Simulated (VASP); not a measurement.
# InPt3 (Pm-3m) in VASP: a series of runs, part 2 of 2

VASP 6.6.1. The steps go on from the part before.

## 3. Single point, PBE

This run uses another cell than the first one, of 15.86 Å³/atom, 0.955 times its volume.

INCAR reads:

```
SYSTEM = InPt3
PREC = Accurate
ENCUT = 520
EDIFF = 1E-6
ISMEAR = 0
SIGMA = 0.1
LREAL = .False.
LASPH = .True.
NELM = 100
ALGO = Normal
ISIF = 2
LWAVE = .False.
LCHARG = .False.
GGA = PE
NBANDS = 30
```

KPOINTS reads:

```
Automatic mesh
0
Gamma
  4 4 4
  0 0 0
```

POSCAR reads:

```
InPt3
1.0
    3.9880000000      0.0000000000      0.0000000000
    0.0000000000      3.9880000000      0.0000000000
    0.0000000000      0.0000000000      3.9880000000
In Pt
1 3
Direct
    0.0000000000      0.0000000000      0.0000000000
    0.5000000000      0.5000000000      0.0000000000
    0.0000000000      0.5000000000      0.5000000000
    0.5000000000      0.0000000000      0.5000000000
```

Potentials or basis: VASP PAW PBE potentials, release 64 (In_d, Pt).

On the command line:

```
cat potpaw_PBE.64/In_d/POTCAR potpaw_PBE.64/Pt/POTCAR > POTCAR
mpirun -np 1 vasp_std > vasp.out
```

OUTCAR:

```text
SYSTEM = InPt3
   PREC = Accurate
   ENCUT = 520
   EDIFF = 1E-6
   ISMEAR = 0
   LREAL = .False.
   LASPH = .True.
   NELM = 100
   ISIF = 2
   GGA = PE

 ion  position               nearest neighbor table
   1  0.000  0.000  0.000-   2 2.82   3 2.82   4 2.82   3 2.82   4 2.82   2 2.82   3 2.82   3 2.82
                             2 2.82   4 2.82   4 2.82   2 2.82
   2  0.500  0.500  0.000-   1 2.82   3 2.82   4 2.82   3 2.82   4 2.82   1 2.82   4 2.82   4 2.82
                             1 2.82   3 2.82   3 2.82   1 2.82
   3  0.000  0.500  0.500-   1 2.82   2 2.82   4 2.82   1 2.82   2 2.82   1 2.82   4 2.82   1 2.82
                             2 2.82   4 2.82   2 2.82   4 2.82
   4  0.500  0.000  0.500-   1 2.82   2 2.82   3 2.82   1 2.82   2 2.82   2 2.82   3 2.82   2 2.82
                             1 2.82   3 2.82   1 2.82   3 2.82

  LATTYP: Found a simple cubic cell.
 ALAT       =     3.9880000000

  Lattice vectors:

 A1 = (   3.9880000000,   0.0000000000,   0.0000000000)
 A2 = (   0.0000000000,   3.9880000000,   0.0000000000)
 A3 = (   0.0000000000,   0.0000000000,   3.9880000000)

Analysis of symmetry for initial positions (statically):
=====================================================================
 Subroutine PRICEL returns:
 Original cell was already a primitive cell.
[... 165 lines left out ...]
 fundamental gap:      0.1651465997
 Fermi energy:        11.1415683420

 k-point     1 :       0.0000    0.0000    0.0000
  band No.  band energies     occupation
      1      -3.2267      2.00000
      2      -3.2267      2.00000
      3      -3.1643      2.00000
      4      -3.1643      2.00000
      5      -3.1643      2.00000
      6       0.6027      2.00000
[... 319 lines left out ...]
     29      24.8240      0.00000
     30      24.8249      0.00000

------------------------ aborting loop because EDIFF is reached ----------------------------------------

  FORCE on cell =-STRESS in cart. coord.  units (eV):
  Direction    XX          YY          ZZ          XY          YZ          ZX
  --------------------------------------------------------------------------------------
  -------------------------------------------------------------------------------------
  Total        3.7985345      3.7985345      3.7985345     -0.0000000      0.0000000     -0.0000000
  in kB       95.9535851     95.9535851     95.9535851     -0.0000000      0.0000000     -0.0000000
  external PRESSURE =      95.9535851 kB  Pullay stress =       0.0000000 kB

 VOLUME and BASIS-vectors are now :
 -----------------------------------------------------------------------------
  energy-cutoff  :      520.00
  volume of cell :       63.43
      direct lattice vectors                 reciprocal lattice vectors
     3.988000000  0.000000000  0.000000000     0.250752257  0.000000000  0.000000000
     0.000000000  3.988000000  0.000000000     0.000000000  0.250752257  0.000000000
     0.000000000  0.000000000  3.988000000     0.000000000  0.000000000  0.250752257

 POSITION                                       TOTAL-FORCE (eV/Angst)
 -----------------------------------------------------------------------------------
      0.00000      0.00000      0.00000         0.000000      0.000000      0.000000
      1.99400      1.99400      0.00000         0.000000      0.000000      0.000000
      0.00000      1.99400      1.99400         0.000000      0.000000      0.000000
      1.99400      0.00000      1.99400         0.000000      0.000000      0.000000
 -----------------------------------------------------------------------------------
    total drift:                                0.000000      0.000000     -0.000000

  FREE ENERGIE OF THE ION-ELECTRON SYSTEM (eV)
  ---------------------------------------------------
  free  energy   TOTEN  =       -22.3132547855 eV

  energy  without entropy=      -22.3065476908  energy(sigma->0) =      -22.30990124
```

OSZICAR:

```text
N       E                     dE             d eps       ncg     rms          rms(c)
DAV:   1     0.386999717845E+03    0.38700E+03   -0.19940E+04   606   0.173E+03
DAV:   2     0.116258404521E+02   -0.37537E+03   -0.35391E+03   654   0.454E+02
DAV:   3    -0.223678322439E+02   -0.33994E+02   -0.32930E+02   660   0.122E+02
DAV:   4    -0.233579730490E+02   -0.99014E+00   -0.98712E+00   698   0.198E+01
DAV:   5    -0.233987805979E+02   -0.40808E-01   -0.40802E-01   852   0.427E+00    0.181E+01
DAV:   6    -0.224344222898E+02    0.96436E+00   -0.23373E+00   660   0.105E+01    0.910E+00
DAV:   7    -0.223292358802E+02    0.10519E+00   -0.13626E-01   810   0.511E+00    0.393E+00
DAV:   8    -0.223142808290E+02    0.14955E-01   -0.26067E-02   896   0.150E+00    0.400E-01
DAV:   9    -0.223132343272E+02    0.10465E-02   -0.53953E-03   800   0.988E-01    0.104E-01
DAV:  10    -0.223132541094E+02   -0.19782E-04   -0.12355E-04   874   0.109E-01    0.225E-02
DAV:  11    -0.223132547855E+02   -0.67612E-06   -0.51960E-06   664   0.189E-02
   1 F= -.22313255E+02 E0= -.22309901E+02  d E =-.670709E-02
```

stdout:

```text
POSCAR found type information on POSCAR InPt
 POSCAR found :  2 types and       4 ions
 scaLAPACK will be used
 LDA part: xc-table for (Slater+PW92), standard interpolation
 POSCAR, INCAR and KPOINTS ok, starting setup
 FFT: planning ... GRIDC
 FFT: planning ... GRID_SOFT
 FFT: planning ... GRID
 WAVECAR not read
 entering main loop
```

Run time: 14 s. Hardware: 1 thread of AMD EPYC 9R14 (Zen 4), shared host; peak memory 0.14 GiB.

What came out:

| Quantity | Value |
| --- | --- |
| Free energy | -22.3133 eV |
| Pressure | 9.6 GPa |
| Band gap on the k mesh | none (metal or under the smearing width) |

Caveat: the k mesh is coarse (spacing up to 0.39 Å⁻¹), so the values aren't converged.
